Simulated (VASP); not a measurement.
# A VASP study of ZrO2 (rev-vdW-DF2): structure first, properties next

Aim: relax ZrO2, then compute properties on the relaxed cell. The steps: relaxing cell and atoms (rev-vdW-DF2), second relaxation, density, ELF and potential (rev-vdW-DF2), band structure (rev-vdW-DF2), total and projected DOS (rev-vdW-DF2), volume scan with rev-vdW-DF2, fit for rev-vdW-DF2, field gradients at the nuclei (rev-vdW-DF2) and a single point (rev-vdW-DF2), changed input. The start is a cell from a database of measured crystal structures.

Method: rev-vdW-DF2; plane waves and PAW (Zr_sv, O), in VASP 6.6.1.

Most raw output is cut from this account.

### 1. Starting point

Before any relaxation, the start is as follows. It takes space group Fm-3m (No. 225, cubic). The conventional cell has a = 5.143 Å, b = 5.143 Å, c = 5.143 Å, α = 90.00°, β = 90.00°, γ = 90.00°. Nearest to Zr lie 8 O at 2.23 Å. O has 4 Zr at 2.23 Å nearest. Farther neighbours and most contacts between anions are not listed.

### 2. Relaxing cell and atoms (rev-vdW-DF2)

Properties are meant for the cell that this level of theory prefers, so cell and atoms are relaxed first (ISIF = 3) until forces and stress are small; EDIFFG sets the threshold. rev-vdW-DF2 revises the exchange of vdW-DF2 for solids. LUSE_VDW switches on a nonlocal correlation term for dispersion.

File INCAR:

```
SYSTEM = ZrO2
PREC = Accurate
ENCUT = 520
EDIFF = 1E-06
NELM = 100
ISMEAR = 0
SIGMA = 0.05
LREAL = .FALSE.
ALGO = Normal
GGA = MK
AGGAC = 0
LUSE_VDW = .TRUE.
PARAM1 = 0.1234
PARAM2 = 0.711357
ZAB_VDW = -1.8867
LASPH = .TRUE.
NBANDS = 18
LORBIT = 11
LWAVE = .FALSE.
LCHARG = .FALSE.
KPAR = 2
IBRION = 2
NSW = 60
ISIF = 3
EDIFFG = -0.01
```

File POSCAR:

```
ZrO2
1.0
    0.0000000000      2.5716750000      2.5716750000
    2.5716750000      0.0000000000      2.5716750000
    2.5716750000      2.5716750000      0.0000000000
Zr O
1 2
Direct
    0.0000000000      0.0000000000      0.0000000000
    0.2500000000      0.2500000000      0.2500000000
    0.7500000000      0.7500000000      0.7500000000
```

File KPOINTS:

```
Automatic mesh
0
Gamma
7 7 7
0 0 0
```

Potentials, in the order of the species: Zr_sv and O (PBE family, release 64).

Launch:

```console
$ mpirun -np 2 vasp_std
```

Run time: 2.6 min. Hardware: 2 MPI ranks of Intel Xeon Platinum 8488C (Sapphire Rapids), shared host; peak memory 0.64 GiB; 5.1 min of CPU time.

The gap is read on the k-mesh alone, so it is an upper bound where the band edges lie off the mesh. The PAW data sets were made with PBE, which is usual practice but a small mismatch for other functionals. The run keeps the 48 symmetry operations of its start, so it cannot find a distortion of lower symmetry.

Step by step:

| step | energy less that of the first step (eV) | largest force (eV/Å) | pressure (GPa) | volume (Å³) |
| --- | --- | --- | --- | --- |
| 1 | 0.0000 | 0.0000 | -6.36 | 34.02 |
| 2 | 0.0197 | 0.0000 | 10.24 | 31.85 |
| 3 | -0.0187 | 0.0000 | -0.07 | 33.10 |

| conventional cell, symmetrised | before | after | change |
| --- | --- | --- | --- |
| a (Å) | 5.143 | 5.097 | -0.9 % |
| b (Å) | 5.143 | 5.097 | -0.9 % |
| c (Å) | 5.143 | 5.097 | -0.9 % |
| volume (Å³/atom) | 11.34 | 11.03 | -2.7 % |

The relaxed structure:

```
Zr O
1.0
     0.00000    2.54845    2.54845
     2.54845    0.00000    2.54845
     2.54845    2.54845    0.00000
Zr O
1 2
Direct
  0.00000 0.00000 0.00000
  0.25000 0.25000 0.25000
  0.75000 0.75000 0.75000
```

This step gave:

```yaml
electrons: 24
bands: 18
irreducible_k_points: 20
symmetry_operations: 48
free_energy_toten: -23.94 eV
fermi_energy: 7.309 eV
pressure: -0.06979 GPa
metallic: no
valence_top_at_k: -0.4286, 0.4286, 0
conduction_bottom_at_k: 0, 0, 0
least_direct_gap_at_k: 0, 0, 0
scf_cycles_over_all_ionic_steps: 31
gap_on_the_k_mesh: 3.418 eV
least_direct_gap_on_the_k_mesh: 3.866 eV
```

It ends with forces that vanish by symmetry and a pressure of -0.07 GPa. The volume lies -2.7 % from that of the database's start, which holds the thermal and zero-point expansion of its experiment.

### 3. Second relaxation

The basis stayed that of the start cell while the cell moved. A rerun from the cell reached resets it; the error of the finite cutoff stays.

INCAR is that of step 2.

File POSCAR:

```
ZrO2
1.0
    0.0000000000      2.5484470487      2.5484470487
    2.5484470487      0.0000000000      2.5484470487
    2.5484470487      2.5484470487      0.0000000000
Zr O
1 2
Direct
    0.0000000000      0.0000000000      0.0000000000
    0.2500000000      0.2500000000      0.2500000000
    0.7500000000      0.7500000000      0.7500000000
```

KPOINTS is that of step 2.

Launch:

```console
$ mpirun -np 2 vasp_std
```

It took 43 s on 2 MPI ranks; peak memory 0.63 GiB.

Little changed from the start: no atom moved by 0.005 Å and no cell edge by 0.1 %.

This step gave:

```yaml
pressure: -0.06474 GPa
scf_cycles_over_all_ionic_steps: 13
gap_on_the_k_mesh: 3.419 eV
least_direct_gap_on_the_k_mesh: 3.867 eV
```

It ends with forces that vanish by symmetry and a pressure of -0.06 GPa. The volume moved by under 0.01 %: the run met its threshold at the first step.

### 4. Density, ELF and potential (rev-vdW-DF2)

The relaxed cell gets a fresh self-consistent run, on a basis set for its own volume, to fix the density and to check the remaining stress.

Changes to INCAR since step 3:

```diff
@@ -19,7 +19,5 @@
 LWAVE = .FALSE.
-LCHARG = .FALSE.
-KPAR = 2
-IBRION = 2
-NSW = 60
-ISIF = 3
-EDIFFG = -0.01
+LCHARG = .TRUE.
+ISIF = 2
+LELF = .TRUE.
+LVHAR = .TRUE.
```

POSCAR is that of step 3.

KPOINTS is that of step 3.

Launch:

```console
$ mpirun -np 2 vasp_std
```

It took 34 s on 2 MPI ranks; peak memory 0.5 GiB; 66 s of CPU time.

Numbers from this step:

```yaml
scf_cycles: 13
```

Valence electrons inside each PAW sphere by angular momentum. Sphere charges, by row:

| atom | s (e) | p (e) | d (e) | tot (e) |
| --- | --- | --- | --- | --- |
| Zr1 | 2.167 | 6.048 | 1.299 | 9.514 |
| O2 | 1.558 | 3.533 | 0 | 5.091 |
| O3 | 1.558 | 3.533 | 0 | 5.091 |

Valence density in the ac plane of a cell with a along [110], b along [-110] and c along [001] of the cube at fractional y = 0.000, with atoms of Zr and O within 0.2 Å of it. It is the smooth field of the valence electrons, not physical close to the nuclei.

Ten even steps from '0' (0.0 e/Å³) to '9' (7.1 e/Å³), each cell a mean:
```
64100000366410000036
32001210123200121012
00026731000002673100
00028941000002894100
00013420000001342000
00000100000000010000
00000000000000000000
00000000000000000000
00001210000000121000
00016730000001673000
00028941000002894100
11014520011101452001
53100100245310010024
75100000377510000037
```
Columns run along a (7.2 Å), rows up along c (5.1 Å), edges of the conventional cell, whose origin can differ from the input's. Atoms in or near the plane, at fractional coordinates: Zr at (0.00, 0.00), Zr at (0.50, 0.00), O at (0.25, 0.25), O at (0.75, 0.25), O at (0.25, 0.75), O at (0.75, 0.75).

Electrostatic potential energy in the ac plane of a cell with a along [110], b along [-110] and c along [001] of the cube at fractional y = 0.000, with atoms of Zr and O within 0.2 Å of it. With pseudopotentials it is smooth inside the atoms' cores, unlike the true potential.

Values in eV, 8 rows by 16 columns, each cell a mean:
```
-60 -42 -10  -1  -2  -4 -30 -57 -60 -42 -10  -1  -2  -4 -30 -57
-17  -7  -5 -38 -44 -14  -4 -14 -17  -7  -5 -38 -44 -14  -4 -14
  2   3   0 -27 -34  -7   3   2   2   3   0 -27 -34  -7   3   2
  4   4   4   3   2   3   4   4   4   4   4   3   2   3   4   4
  4   4   4   1  -1   3   4   4   4   4   4   1  -1   3   4   4
  0   2  -2 -38 -44 -13   2   1   0   2  -2 -38 -44 -13   2   1
-29 -15  -5 -27 -34 -10  -9 -25 -29 -15  -5 -27 -34 -10  -9 -25
-65 -48 -13   1   2  -5 -35 -62 -65 -48 -13   1   2  -5 -35 -62
```
Columns run along a (7.2 Å; values clipped at the 3rd and 97th percentile), rows up along c (5.1 Å), edges of the conventional cell, whose origin can differ from the input's. Atoms in or near the plane, at fractional coordinates: Zr at (0.00, 0.00), Zr at (0.50, 0.00), O at (0.25, 0.25), O at (0.75, 0.25), O at (0.25, 0.75), O at (0.75, 0.75).

ELF in the ac plane of a cell with a along [110], b along [-110] and c along [001] of the cube at fractional y = 0.000, with atoms of Zr and O within 0.2 Å of it. It is the smooth field of the valence electrons, not physical close to the nuclei.

Ten even steps from '0' (0.01) to '9' (0.79), each cell a mean:
```
99523433899952343389
97369984589736998458
32499896233249989623
01697698300169769830
01599997200159999720
00367864100036786410
00012211000001221100
00134432000013443200
00489986200048998620
01699898300169989830
11598698201159869820
64389995366438999536
99447853799944785379
99611113999961111399
```
Columns run along a (7.2 Å), rows up along c (5.1 Å), edges of the conventional cell, whose origin can differ from the input's. Atoms in or near the plane, at fractional coordinates: Zr at (0.00, 0.00), Zr at (0.50, 0.00), O at (0.25, 0.25), O at (0.75, 0.25), O at (0.25, 0.75), O at (0.75, 0.75).

In this run the pressure is -0.06 GPa, small enough to go on.

### 5. Band structure (rev-vdW-DF2)

Levels along the symmetry lines show where the bands peak and cross; KPOINTS_OPT computes them in the converged potential.

Changes to INCAR since step 4:

```diff
@@ -16,8 +16,6 @@
 LASPH = .TRUE.
-NBANDS = 18
+NBANDS = 25
 LORBIT = 11
 LWAVE = .FALSE.
-LCHARG = .TRUE.
-ISIF = 2
-LELF = .TRUE.
-LVHAR = .TRUE.
+LCHARG = .FALSE.
+KPAR = 2
```

POSCAR is that of step 4.

KPOINTS is that of step 4.

File KPOINTS_OPT:

```
Line mode
16
Line-mode
Reciprocal
  0.00000000   0.00000000   0.00000000 GAMMA
  0.50000000   0.00000000   0.50000000 X

  0.50000000   0.00000000   0.50000000 X
  0.50000000   0.25000000   0.75000000 W

  0.50000000   0.25000000   0.75000000 W
  0.37500000   0.37500000   0.75000000 K

  0.37500000   0.37500000   0.75000000 K
  0.00000000   0.00000000   0.00000000 GAMMA

  0.00000000   0.00000000   0.00000000 GAMMA
  0.50000000   0.50000000   0.50000000 L

  0.50000000   0.50000000   0.50000000 L
  0.62500000   0.25000000   0.62500000 U

  0.62500000   0.25000000   0.62500000 U
  0.50000000   0.25000000   0.75000000 W

  0.50000000   0.25000000   0.75000000 W
  0.50000000   0.50000000   0.50000000 L

  0.50000000   0.50000000   0.50000000 L
  0.37500000   0.37500000   0.75000000 K

  0.62500000   0.25000000   0.62500000 U
  0.50000000   0.00000000   0.50000000 X
```

Launch:

```console
$ mpirun -np 2 vasp_std
```

It took 85 s on 2 MPI ranks; peak memory 0.66 GiB; 2.7 min of CPU time.

This step gave:

```yaml
bands: 25
fermi_energy: 7.393 eV
pressure: -0.03731 GPa
least_gap_on_mesh_and_path: 3.330 eV
least_direct_gap_on_mesh_and_path: 3.744 eV
valence_top_at_k: 0.5, 0, 0.5
least_direct_gap_at_k: 0.5, 0, 0.5
```

Electronic bands along the path, in eV, zero at the valence-band top; v1 is the highest filled band, c1 the lowest empty one:

| point | v4 | v3 | v2 | v1 | c1 | c2 | c3 | c4 |
| --- | --- | --- | --- | --- | --- | --- | --- | --- |
| Γ | -5.19 | -0.54 | -0.54 | -0.54 | 3.33 | 3.33 | 6.47 | 9.32 |
| 0.53 of the way | -3.98 | -2.74 | -0.61 | -0.61 | 4.02 | 4.15 | 7.78 | 7.78 |
| X | -3.14 | -1.50 | -1.50 | 0.00 | 3.74 | 4.70 | 5.84 | 7.26 |
| 0.53 of the way | -2.89 | -1.80 | -1.43 | -0.11 | 4.04 | 4.68 | 5.95 | 6.83 |
| W | -2.37 | -2.37 | -1.36 | -0.20 | 4.39 | 4.54 | 6.28 | 6.28 |
| 0.47 of the way | -2.70 | -2.21 | -1.28 | -0.27 | 4.18 | 4.63 | 6.16 | 6.55 |
| K | -3.07 | -2.19 | -1.20 | -0.33 | 3.98 | 4.70 | 6.16 | 6.69 |
| 0.47 of the way | -2.85 | -2.58 | -2.23 | -0.50 | 3.79 | 4.51 | 6.78 | 7.39 |
| Γ | -5.19 | -0.54 | -0.54 | -0.54 | 3.33 | 3.33 | 6.47 | 9.32 |
| 0.47 of the way | -3.94 | -1.53 | -1.24 | -1.24 | 3.98 | 3.98 | 6.86 | 8.73 |
| L | -2.54 | -2.46 | -1.63 | -1.63 | 3.96 | 3.96 | 6.08 | 8.42 |
| 0.47 of the way | -3.33 | -1.91 | -1.66 | -1.14 | 3.99 | 4.29 | 6.11 | 7.56 |
| U | -3.07 | -2.19 | -1.20 | -0.33 | 3.98 | 4.70 | 6.16 | 6.69 |
| 0.47 of the way | -2.75 | -2.20 | -1.26 | -0.28 | 4.14 | 4.65 | 6.16 | 6.58 |
| W | -2.37 | -2.37 | -1.36 | -0.20 | 4.39 | 4.54 | 6.28 | 6.28 |
| 0.47 of the way | -3.24 | -2.06 | -1.18 | -1.09 | 4.10 | 4.38 | 6.15 | 7.21 |
| L | -2.54 | -2.46 | -1.63 | -1.63 | 3.96 | 3.96 | 6.08 | 8.42 |
| 0.47 of the way | -3.33 | -1.91 | -1.66 | -1.14 | 3.99 | 4.29 | 6.11 | 7.56 |
| K | -3.07 | -2.19 | -1.20 | -0.33 | 3.98 | 4.70 | 6.16 | 6.69 |
| jump to U | -3.07 | -2.19 | -1.20 | -0.33 | 3.98 | 4.70 | 6.16 | 6.69 |
| 0.53 of the way | -3.13 | -1.66 | -1.42 | -0.06 | 3.86 | 4.70 | 5.89 | 7.06 |
| X | -3.14 | -1.50 | -1.50 | 0.00 | 3.74 | 4.70 | 5.84 | 7.26 |

Of the projections kept (Zr, O), the largest for each band there; the rest of the weight can lie on other orbitals:

| point | v4 | v3 | v2 | v1 | c1 | c2 | c3 | c4 |
| --- | --- | --- | --- | --- | --- | --- | --- | --- |
| Γ | O 0.66 | O 0.98 | O 0.98 | O 0.98 | Zr 1.00 | Zr 1.00 | O 0.56 | Zr 0.70 |
| X | O 0.91 | O 0.75 | O 0.75 | O 1.00 | Zr 0.77 | Zr 1.00 | Zr 0.88 | Zr 0.78 |
| W | O 0.84 | O 0.84 | O 0.74 | O 1.00 | Zr 0.72 | Zr 0.96 | Zr 0.86 | Zr 0.86 |
| K | O 0.87 | O 0.73 | O 0.82 | O 0.97 | Zr 0.79 | Zr 0.93 | Zr 0.85 | Zr 0.83 |
| Γ | O 0.66 | O 0.98 | O 0.98 | O 0.98 | Zr 1.00 | Zr 1.00 | O 0.56 | Zr 0.70 |
| L | O 0.94 | O 0.86 | O 0.95 | O 0.95 | Zr 0.97 | Zr 0.97 | Zr 0.91 | Zr 0.70 |

The path lowers the gap by 0.09 eV against the mesh alone, so a band edge lies off the mesh.

The path shows an indirect gap of 3.33 eV (valence top at X, conduction bottom at Γ). The least direct gap is 3.74 eV.

### 6. Total and projected DOS (rev-vdW-DF2)

A density of states needs more k-points than a total energy; ISMEAR = -5 takes tetrahedra, and LORBIT projects the states on the PAW spheres. The mesh is finer than in the run before.

Changes to INCAR since step 5:

```diff
@@ -5,3 +5,3 @@
 NELM = 100
-ISMEAR = 0
+ISMEAR = -5
 SIGMA = 0.05
@@ -21 +21,2 @@
 KPAR = 2
+NEDOS = 2001
```

POSCAR is that of step 5.

File KPOINTS:

```
Automatic mesh
0
Gamma
10 10 10
0 0 0
```

Launch:

```console
$ mpirun -np 2 vasp_std
```

The job ended after 64 s (2 MPI ranks; peak memory 0.66 GiB).

Numbers from this step:

| Item | Value |
| --- | --- |
| irreducible k-points | 47 |
| Fermi energy | 7.054 eV |
| pressure | -0.03130 GPa |
| valence top at k | 0.5, 0.5, 0 |
| least direct gap at k | 0.5, 0.5, 0 |
| gap on the k-mesh | 3.330 eV |
| least direct gap on the k-mesh | 3.743 eV |

The density of states has structure finer than the step of the table below, so its rows give means over 1 eV, whole bins alone (the curve runs from -12.0 to 11.3 eV). Peaks (eV: height): total -4.6: 4.63, -1.2: 4.92, 4.0: 7.21, 4.3: 4.07; O p -4.6: 2.18, -4.0: 2.00, -1.2: 3.32, -0.8: 2.51; Zr d 4.0: 4.81, 4.5: 3.08, 6.2: 2.84, 7.4: 1.94; Zr p -4.6: 0.0906, -4.0: 0.0591, -3.1: 0.0528, -1.2: 0.0875; Zr s -4.8: 0.0347, -4.0: 0.0986, -3.2: 0.0828, 4.0: 0.0826.

States under -12.0 eV and over 11.3 eV are left out. The density of states by energy, zero at the valence-band top; means over each step; values in states/eV/cell:

| energy (eV) | total | O p | Zr d | Zr p | Zr s | O s |
| --- | --- | --- | --- | --- | --- | --- |
| -7 | 0 | 0 | 0 | 0 | 0 | 0 |
| -6 | 0.0823 | 0.0349 | 0.00824 | 4.7e-4 | 0.00516 | 1.8e-4 |
| -5 | 1.91 | 0.886 | 0.307 | 0.0333 | 0.0279 | 0.00343 |
| -4 | 2.46 | 1.27 | 0.330 | 0.0387 | 0.0499 | 0.0101 |
| -3 | 1.80 | 1.02 | 0.154 | 0.0338 | 0.0431 | 0.0178 |
| -2 | 2.24 | 1.40 | 0.175 | 0.0425 | 0.0162 | 0.0190 |
| -1 | 3.21 | 2.22 | 0.214 | 0.0498 | 0.00834 | 0.0109 |
| 0 | 0.281 | 0.214 | 0.00571 | 4.6e-4 | 1.2e-5 | 0.00112 |
| 1 | 0 | 0 | 0 | 0 | 0 | 0 |
| 2 | 0 | 0 | 0 | 0 | 0 | 0 |
| 3 | 0.0164 | 4.3e-4 | 0.0126 | 1.1e-5 | 7.3e-6 | 0 |
| 4 | 3.35 | 0.323 | 2.34 | 0.0121 | 0.0256 | 0.00504 |
| 5 | 0.627 | 0.0350 | 0.496 | 0.00194 | 0.00195 | 2.3e-4 |
| 6 | 1.28 | 0.0545 | 0.935 | 0.00663 | 4.2e-4 | 0.0923 |
| 7 | 2.20 | 0.284 | 1.38 | 0.0187 | 0.0139 | 0.0934 |
| 8 | 2.18 | 0.484 | 1.43 | 0.00680 | 0.00319 | 0.0191 |
| 9 | 0.734 | 0.179 | 0.356 | 0.00514 | 0.0146 | 0.0153 |
| 10 | 0.694 | 0.152 | 0.124 | 0.0130 | 0.0147 | 0.0183 |

The gap on this mesh is 3.33 eV. In the top eV of the valence band the largest shares in the PAW spheres are O p 72 %; in the lowest eV of the conduction band, Zr d 69 % and O p 10 %. The rest lies in smaller channels or between the spheres.

### 7. Volume scan with rev-vdW-DF2

An equation of state needs energies on both sides of the minimum, all on one mesh and cutoff.

Changes to INCAR since step 6:

```diff
@@ -5,3 +5,3 @@
 NELM = 100
-ISMEAR = -5
+ISMEAR = 0
 SIGMA = 0.05
@@ -16,3 +16,3 @@
 LASPH = .TRUE.
-NBANDS = 25
+NBANDS = 18
 LORBIT = 11
@@ -21,2 +21,2 @@
 KPAR = 2
-NEDOS = 2001
+ISIF = 2
```

File POSCAR:

```
ZrO2
1.0
    0.0000000000      2.4964233277      2.4964233277
    2.4964233277      0.0000000000      2.4964233277
    2.4964233277      2.4964233277      0.0000000000
Zr O
1 2
Direct
    0.0000000000      0.0000000000      0.0000000000
    0.2500000000      0.2500000000      0.2500000000
    0.7500000000      0.7500000000      0.7500000000
```

File KPOINTS:

```
Automatic mesh
0
Gamma
7 7 7
0 0 0
```

Launch:

```console
$ mpirun -np 2 vasp_std
```

It took 46 s on 2 MPI ranks; peak memory 0.62 GiB.

The scan keeps the cell's shape and the fractional positions fixed.

Numbers from this step:

```yaml
bands: 18
irreducible_k_points: 20
free_energy_toten: -23.84 eV
fermi_energy: 8.019 eV
pressure: 17.23 GPa
valence_top_at_k: -0.4286, 0.4286, 0
least_direct_gap_at_k: 0, 0, 0
gap_on_the_k_mesh: 3.595 eV
least_direct_gap_on_the_k_mesh: 4.059 eV
```

The pressure here is 17.23 GPa.

### 8. Volume scan with rev-vdW-DF2 (run 2)

INCAR is that of step 7.

File POSCAR:

```
ZrO2
1.0
    0.0000000000      2.5140043529      2.5140043529
    2.5140043529      0.0000000000      2.5140043529
    2.5140043529      2.5140043529      0.0000000000
Zr O
1 2
Direct
    0.0000000000      0.0000000000      0.0000000000
    0.2500000000      0.2500000000      0.2500000000
    0.7500000000      0.7500000000      0.7500000000
```

KPOINTS is that of step 7.

Launch:

```console
$ mpirun -np 2 vasp_std
```

Wall time 51 s (2 MPI ranks); peak memory 0.62 GiB; 1.7 min of CPU time.

This step gave:

```
free energy (TOTEN)            : -23.89 eV
Fermi energy                   : 7.648 eV
pressure                       : 10.85 GPa
gap on the k-mesh              : 3.536 eV
least direct gap on the k-mesh : 3.995 eV
```

The pressure falls from 17.23 to 10.85 GPa.

The run ends at a pressure of 10.85 GPa.

### 9. Volume scan with rev-vdW-DF2 (run 3)

INCAR is that of step 8.

File POSCAR:

```
ZrO2
1.0
    0.0000000000      2.5313428619      2.5313428619
    2.5313428619      0.0000000000      2.5313428619
    2.5313428619      2.5313428619      0.0000000000
Zr O
1 2
Direct
    0.0000000000      0.0000000000      0.0000000000
    0.2500000000      0.2500000000      0.2500000000
    0.7500000000      0.7500000000      0.7500000000
```

KPOINTS is that of step 8.

Launch:

```console
$ mpirun -np 2 vasp_std
```

Elapsed: 53 s, on 2 MPI ranks; peak memory 0.63 GiB; 1.7 min of CPU time.

The pressure falls from 10.85 to 5.11 GPa.

The run ends at a pressure of 5.11 GPa.

### 10. Volume scan with rev-vdW-DF2 (run 4)

INCAR is that of step 9.

File POSCAR:

```
ZrO2
1.0
    0.0000000000      2.5484470487      2.5484470487
    2.5484470487      0.0000000000      2.5484470487
    2.5484470487      2.5484470487      0.0000000000
Zr O
1 2
Direct
    0.0000000000      0.0000000000      0.0000000000
    0.2500000000      0.2500000000      0.2500000000
    0.7500000000      0.7500000000      0.7500000000
```

KPOINTS is that of step 9.

Launch:

```console
$ mpirun -np 2 vasp_std
```

It took 54 s on 2 MPI ranks; peak memory 0.63 GiB; 1.8 min of CPU time.

The pressure falls from 5.11 to -0.06 GPa, so it vanishes between these two volumes.

### 11. Volume scan with rev-vdW-DF2 (run 5)

INCAR is that of step 10.

File POSCAR:

```
ZrO2
1.0
    0.0000000000      2.5653246733      2.5653246733
    2.5653246733      0.0000000000      2.5653246733
    2.5653246733      2.5653246733      0.0000000000
Zr O
1 2
Direct
    0.0000000000      0.0000000000      0.0000000000
    0.2500000000      0.2500000000      0.2500000000
    0.7500000000      0.7500000000      0.7500000000
```

KPOINTS is that of step 10.

Launch:

```console
$ mpirun -np 2 vasp_std
```

Wall time 51 s (2 MPI ranks); peak memory 0.63 GiB; 100 s of CPU time.

The pressure falls from -0.06 to -4.72 GPa.

The run ends at a pressure of -4.72 GPa.

### 12. Volume scan with rev-vdW-DF2 (run 6)

INCAR is that of step 11.

File POSCAR:

```
ZrO2
1.0
    0.0000000000      2.5819830925      2.5819830925
    2.5819830925      0.0000000000      2.5819830925
    2.5819830925      2.5819830925      0.0000000000
Zr O
1 2
Direct
    0.0000000000      0.0000000000      0.0000000000
    0.2500000000      0.2500000000      0.2500000000
    0.7500000000      0.7500000000      0.7500000000
```

KPOINTS is that of step 11.

Launch:

```console
$ mpirun -np 2 vasp_std
```

It took 41 s on 2 MPI ranks; peak memory 0.63 GiB; 80 s of CPU time.

The pressure falls from -4.72 to -8.91 GPa.

The run ends at a pressure of -8.91 GPa.

[end of part 1 of 2]

[Lines on the potential files, build, host, timing and source positions are cut from VASP's logs without a mark.]

[Logs are printed without paths, hosts, clocks, repeated set-up lines and the standing remarks that a program may print on its own settings, such as how far it seeks lower states.]

[Hosts, paths, dates, database ids (printed as entryN), source tags and the programs' standing remarks are cut or masked in the printed files.]

[A measured line is paired with the nearest computed mode of its activity, which favours agreement.]

[In band tables of VASP the shares of atoms and orbitals are scaled to a sum of 1 inside the atoms' spheres.]
